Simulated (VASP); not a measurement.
# YSe (I4/mmm) in VASP: notebook

YSe is run at these levels: r2SCAN; tasks: single point.

All numbers are computed with VASP 6.6.1; they aren't measurements. Logs are shortened: lines on timing, memory, paths and dates and some standing lists are left out, and cuts for length are marked.

### 1 The cell of the first run

The structure is tetragonal, space group I4/mmm (No. 139). The conventional cell has a = 3.552 Å, b = 3.552 Å, c = 7.535 Å, α = 90.00°, β = 90.00°, γ = 90.00°. Within 3.3 Å of Y (site symmetry 4/mmm) lie 4 Se at 2.51 Å. Se (site symmetry 4/mmm) has 4 Y at 2.51 Å within 3.3 Å.

### 2 Single point, r2SCAN

Input file POSCAR:

```
YSe
1.0
    0.0000000000      2.5115438361      3.7673157542
    2.5115438361      0.0000000000      3.7673157542
    2.5115438361      2.5115438361      0.0000000000
Y Se
1 1
Direct
    0.0000000000      0.0000000000      0.0000000000
    0.5000000000      0.5000000000      0.5000000000
```

Input file INCAR.step1:

```
SYSTEM = YSe
ALGO = Normal ; EDIFF = 1E-4
ENCUT = 520 ; GGA = PE
ISMEAR = 0 ; LASPH = .True.
LCHARG = .False. ; LREAL = .False.
LWAVE = .True. ; NBANDS = 16
NELM = 80 ; PREC = Accurate
SIGMA = 0.15
```

Input file INCAR.step2:

```
SYSTEM = YSe
ALGO = Normal ; EDIFF = 1E-7
ENCUT = 520 ; ISIF = 2
ISMEAR = 0 ; ISTART = 1
LASPH = .True. ; LCHARG = .True.
LELF = .True. ; LMIXTAU = .True.
LREAL = .False. ; LVHAR = .True.
LWAVE = .False. ; METAGGA = R2SCAN
NBANDS = 16 ; NELM = 80
PREC = Accurate ; SIGMA = 0.15
```

Input file KPOINTS:

```
k-points
0
Gamma
  16 16 16
  0 0 0
```

Potentials or basis: VASP PAW PBE potentials, release 64 (Y_sv, Se).

On the command line:

```
> cat potpaw_PBE.64/Y_sv/POTCAR potpaw_PBE.64/Se/POTCAR > POTCAR
> cp INCAR.step1 INCAR
> mpirun -np 1 vasp_std > vasp.out
> cp INCAR.step2 INCAR
> mpirun -np 1 vasp_std > vasp.out
```

OUTCAR:

```text
SYSTEM = YSe
   EDIFF = 1E-7
   ENCUT = 520
   ISIF = 2
   ISMEAR = 0
   ISTART = 1
   LASPH = .True.
   LREAL = .False.
   METAGGA = R2SCAN
   NELM = 80
   PREC = Accurate

 ion  position               nearest neighbor table
   1  0.000  0.000  0.000-   2 2.51   2 2.51   2 2.51   2 2.51
   2  0.500  0.500  0.500-   1 2.51   1 2.51   1 2.51   1 2.51

  LATTYP: Found a body centered tetragonal cell.
 ALAT       =     3.5518593555
 C/A-ratio  =     2.1213203436

  Lattice vectors:

 A1 = (  -2.5115438361,   0.0000000000,   3.7673157542)
 A2 = (   2.5115438361,   0.0000000000,   3.7673157542)
 A3 = (   0.0000000000,   2.5115438361,  -3.7673157542)

Analysis of symmetry for initial positions (statically):
=====================================================================
 Subroutine PRICEL returns:
 Original cell was already a primitive cell.

 Routine SETGRP: Setting up the symmetry group for a
 body centered tetragonal supercell.

 Subroutine GETGRP returns: Found 16 space group operations
 (whereof 16 operations were pure point group operations)
 out of a pool of 16 trial point group operations.

The static configuration has the point symmetry D_4h.

Analysis of symmetry for dynamics (positions and initial velocities):
=====================================================================
 Subroutine PRICEL returns:
 Original cell was already a primitive cell.

 Routine SETGRP: Setting up the symmetry group for a
 body centered tetragonal supercell.

 Subroutine GETGRP returns: Found 16 space group operations
 (whereof 16 operations were pure point group operations)
 out of a pool of 16 trial point group operations.

The dynamic configuration has the point symmetry D_4h.

 Subroutine INISYM returns: Found 16 space group operations
 (whereof 16 operations are pure point group operations),
 and found     1 'primitive' translations

----------------------------------------------------------------------------------------

                                     Primitive cell

  volume of cell :      47.5273

  direct lattice vectors                    reciprocal lattice vectors
     0.000000000  2.511543836  3.767315754    -0.199080738  0.199080738  0.132720492
     2.511543836  0.000000000  3.767315754     0.199080738 -0.199080738  0.132720492
     2.511543836  2.511543836  0.000000000     0.199080738  0.199080738 -0.132720492
[... 76 lines left out ...]
   ISTART =      1    job   : 0-new  1-cont  2-samecut
   ICHARG =      0    charge: 1-file 2-atom 10-const
   ISPIN  =      1    spin polarized calculation?
   LNONCOLLINEAR =      F non collinear calculations
   LSORBIT =      F    spin-orbit coupling
   LASPH  =      T    aspherical Exc in radial PAW
   ENCUT  =  520.0 eV  38.22 Ry    6.18 a.u.   8.42  8.42  6.60*2*pi/ulx,y,z
   NELM   =     80;   NELMIN=  2; NELMDL=  0     # of ELM steps
   EDIFF  = 0.1E-06   stopping-criterion for ELM
   LREAL  =      F    real-space projection
   EDIFFG = 0.1E-05   stopping-criterion for IOM
   NSW    =      0    number of steps for IOM
   IBRION =     -1    ionic relax: 0-MD 1-quasi-New 2-CG
   NFREE  =      0    steps in history (QN), initial steepest desc. (CG)
   ISIF   =      2    stress and relaxation
   ISYM   =      2    0-nonsym 1-usesym 2-fastsym
   POTIM  = 0.5000    time-step for ionic-motion
   TEBEG  =    0.0;   TEEND  =   0.0 temperature during run
   PSTRESS=    0.0 pullay stress
   NELECT =      17.0000    total number of electrons
   NUPDOWN=      -1.0000    fix difference up-down
   EMIN   =  10.00;   EMAX   =-10.00  energy-range for DOS
   EFERMI =   0.00;   METHOD = LEGACY
   ISMEAR =     0;   SIGMA  =   0.15  broadening in eV -4-tet -1-fermi 0-gaus
   EFERMI_NEDOS =   21; number of points for ismear=-14 and -15
   IALGO  =     38    algorithm
   IMIX   =      4    mixing-type and parameters
     AMIX     =   0.40;   BMIX     =  1.00
     AMIX_MAG =   1.60;   BMIX_MAG =  1.00
  volume/ion in A,a.u.               =      23.76       160.37
  Fermi-wavevector in a.u.,A,eV,Ry     =   1.162099  2.196050 18.374329  1.350475
  Thomas-Fermi vector in A             =   2.298664
   LORBIT       =      0    0 simple, 1 ext, 2 COOP (PROOUT), +10 PAW based schemes
   METAGGA = R2SCAN    functional components
   LHFCALC =     F    Hartree Fock is set to
   AEXX    =    0.0000 exact exchange contribution
   IVDW    =     0    specifies the selected vdW correction
   LEPSILON=     F    determine dielectric tensor
   LRPA    =     F    only Hartree local field effects (RPA)
 non-spin polarized calculation
 Gauss-broadening in eV      SIGMA  =   0.15
  energy-cutoff  :      520.00
  volume of cell :       47.53
 maximum number of plane-waves:      1323
 NGX is ok and might be reduce to    36
   NGX = 17   NGY = 17   NGZ = 13

 number of electron      17.0000000 magnetization

 Free energy of the ion-electron system (eV)
  ---------------------------------------------------
  ext. energy  EPLUGINS =         0.00000000
  ---------------------------------------------------
  free energy    TOTEN  =       -36.42672377 eV

  energy without entropy =      -36.41805374  energy(sigma->0) =      -36.42238875

 E-fermi :   5.7811     XC(G=0): -10.4375

 val. band max:        5.7699080647   @ k =   0.3750   0.0000   0.1875
 cond. band min:       5.8003775975   @ k =   0.3125  -0.0000   0.0000
 fundamental gap:      0.0304695328
 Fermi energy:         5.7811140896

 k-point     1 :       0.0000    0.0000    0.0000
  band No.  band energies     occupation
      1     -38.9094      2.00000
      2     -18.3614      2.00000
      3     -18.3614      2.00000
      4     -18.3548      2.00000
      5     -10.4182      2.00000
      6       1.7624      2.00000
[... 433 lines left out ...]
      3     -18.3499      2.00000
      4     -18.3442      2.00000
      5     -10.1624      2.00000
      6       1.5907      2.00000
[... 8 lines left out ...]
     15      13.9515      0.00000
     16      15.2666      0.00000

 [... further k-points ...]
[... 5 lines left out ...]
  --------------------------------------------------------------------------------------
  -------------------------------------------------------------------------------------
  Total       14.4972503     14.4972503     -1.9961118      0.0000000      0.0000000      0.0000000
  in kB      488.7116319    488.7116319    -67.2902129      0.0000000      0.0000000      0.0000000
  external PRESSURE =     303.3776836 kB  Pullay stress =       0.0000000 kB

 VOLUME and BASIS-vectors are now :
 -----------------------------------------------------------------------------
  energy-cutoff  :      520.00
  volume of cell :       47.53
      direct lattice vectors                 reciprocal lattice vectors
     0.000000000  2.511543836  3.767315754    -0.199080738  0.199080738  0.132720492
     2.511543836  0.000000000  3.767315754     0.199080738 -0.199080738  0.132720492
     2.511543836  2.511543836  0.000000000     0.199080738  0.199080738 -0.132720492

 POSITION                                       TOTAL-FORCE (eV/Angst)
 -----------------------------------------------------------------------------------
      0.00000      0.00000      0.00000         0.000000     -0.000000      0.000000
      2.51154      2.51154      3.76732         0.000000      0.000000      0.000000
 -----------------------------------------------------------------------------------
    total drift:                               -0.000000      0.000000      0.000000

  FREE ENERGIE OF THE ION-ELECTRON SYSTEM (eV)
  ---------------------------------------------------
  free  energy   TOTEN  =       -36.4267237694 eV

  energy  without entropy=      -36.4180537403  energy(sigma->0) =      -36.42238875
```

OUTCAR.step1:

```text
SYSTEM = YSe
   EDIFF = 1E-4
   ENCUT = 520
   GGA = PE
   ISMEAR = 0
   LASPH = .True.
   LREAL = .False.
[... 678 lines left out ...]
      0.00000      0.00000      0.00000        -0.000000      0.000000     -0.000000
      2.51154      2.51154      3.76732         0.000000     -0.000000      0.000000
 -----------------------------------------------------------------------------------
    total drift:                               -0.000000      0.000000      0.000000

  FREE ENERGIE OF THE ION-ELECTRON SYSTEM (eV)
  ---------------------------------------------------
  free  energy   TOTEN  =       -11.3785786562 eV

  energy  without entropy=      -11.3692727522  energy(sigma->0) =      -11.37392570
```

OSZICAR.step1:

```text
N       E                     dE             d eps       ncg     rms          rms(c)
DAV:   1     0.685309266650E+02    0.68531E+02   -0.79478E+03 11176   0.967E+02
DAV:   2    -0.853639085119E+01   -0.77067E+02   -0.71738E+02 15144   0.206E+02
DAV:   3    -0.120930701931E+02   -0.35567E+01   -0.35301E+01 15080   0.352E+01
DAV:   4    -0.122125038951E+02   -0.11943E+00   -0.11940E+00 14464   0.607E+00
DAV:   5    -0.122147604415E+02   -0.22565E-02   -0.22565E-02 14904   0.696E-01    0.434E+01
DAV:   6    -0.114661528569E+02    0.74861E+00   -0.86714E-01 13312   0.582E+00    0.284E+01
DAV:   7    -0.114176713319E+02    0.48482E-01   -0.78873E-01 15904   0.534E+00    0.304E+00
DAV:   8    -0.113788445553E+02    0.38827E-01   -0.17073E-01 12296   0.269E+00    0.335E-01
DAV:   9    -0.113786290970E+02    0.21546E-03   -0.89784E-03 13152   0.628E-01    0.284E-01
DAV:  10    -0.113785786562E+02    0.50441E-04   -0.38639E-04 15224   0.123E-01
   1 F= -.11378579E+02 E0= -.11373926E+02  d E =-.930590E-02
```

It took 9.4 min on 1 thread of Intel Xeon 6975P-C (Granite Rapids), shared host; peak memory 0.45 GiB.

Results:

```yaml
Free_energy: -36.4267 eV
Pressure: 30.3 GPa
Band_gap_on_the_k_mesh: zero (an odd number of electrons rules out a gap without spin polarisation)
```

Stress tensor (GPa, compression positive):
```
48.87  0.00  0.00
 0.00 48.87  0.00
 0.00  0.00 -6.73
```

Caveat: the stress differs along the axes, from -7 to 49 GPa; the PAW data sets were made with another functional, which shifts forces and pressure a little; an odd number of electrons without spin polarisation forces a metal; a magnetic or distorted state may lie lower.

### 3 Single point, r2SCAN

Input file POSCAR:

```
YSe
1.0
    0.0000000000      2.9143884562      2.7978129180
    2.9143884562      0.0000000000      2.7978129180
    2.9143884562      2.9143884562      0.0000000000
Y Se
1 1
Direct
    0.0000000000      0.0000000000      0.0000000000
    0.5000000000      0.5000000000      0.5000000000
```

Input file INCAR.step1:

```
SYSTEM = YSe
ALGO = Normal
EDIFF = 1E-4
ENCUT = 520
GGA = PE
ISMEAR = 0
LASPH = .TRUE.
LCHARG = .FALSE.
LREAL = .FALSE.
LWAVE = .TRUE.
NBANDS = 16
NELM = 60
PREC = Accurate
SIGMA = 0.15
```

Input file INCAR.step2:

```
SYSTEM = YSe
ALGO = Normal
EDIFF = 1E-6
ENCUT = 520
ISIF = 2
ISMEAR = 0
ISTART = 1
LASPH = .TRUE.
LCHARG = .FALSE.
LMIXTAU = .TRUE.
LREAL = .FALSE.
LWAVE = .FALSE.
METAGGA = R2SCAN
NBANDS = 16
NELM = 60
PREC = Accurate
SIGMA = 0.15
```

Input file KPOINTS:

```
k-points
0
G
  16 16 16
  0 0 0
```

Potentials or basis: VASP PAW PBE potentials, release 64 (Y_sv, Se).

On the command line:

```
> cat potpaw_PBE.64/Y_sv/POTCAR potpaw_PBE.64/Se/POTCAR > POTCAR
> cp INCAR.step1 INCAR
> mpirun -np 1 vasp_std > vasp.out
> cp INCAR.step2 INCAR
> mpirun -np 1 vasp_std > vasp.out
```

It took 9.6 min on 1 thread of Intel Xeon 6975P-C (Granite Rapids), shared host; peak memory 0.44 GiB.

It converged, with:

| Property | Result |
| --- | --- |
| Free energy | -38.6018 eV |
| Pressure | 0.8 GPa |
| Band gap on the k mesh | zero (an odd number of electrons rules out a gap without spin polarisation) |

Stress tensor (GPa, compression positive):
```
-1.90  0.00  0.00
 0.00 -1.90  0.00
 0.00  0.00  6.24
```

Levels at points of the mesh, in eV from the Fermi level:
| k point | band 6 | band 7 | band 8 | band 9 | band 10 | band 11 | band 12 | band 13 |
| --- | --- | --- | --- | --- | --- | --- | --- | --- |
| (0.00, 0.00, 0.00) | -3.57 | -3.57 | -3.47 | -0.35 | -0.35 | 0.01 | 0.40 | 0.47 |
| (0.50, 0.00, 0.00) | -7.32 | -5.37 | -5.36 | 1.78 | 2.25 | 2.42 | 2.46 | 5.45 |
| (0.50, 0.50, 0.00) | -5.86 | -4.54 | -4.54 | -2.19 | 1.77 | 2.69 | 3.17 | 3.17 |
| (0.50, 0.00, 0.50) | -6.08 | -4.36 | -4.35 | -2.19 | 1.58 | 2.82 | 3.08 | 3.32 |

Caveat: the stress differs along the axes, from -2 to 6 GPa; the PAW data sets were made with another functional, which shifts forces and pressure a little; an odd number of electrons without spin polarisation forces a metal; a magnetic or distorted state may lie lower.

The gap in the log of VASP goes by the Fermi energy; the results here count the filled bands.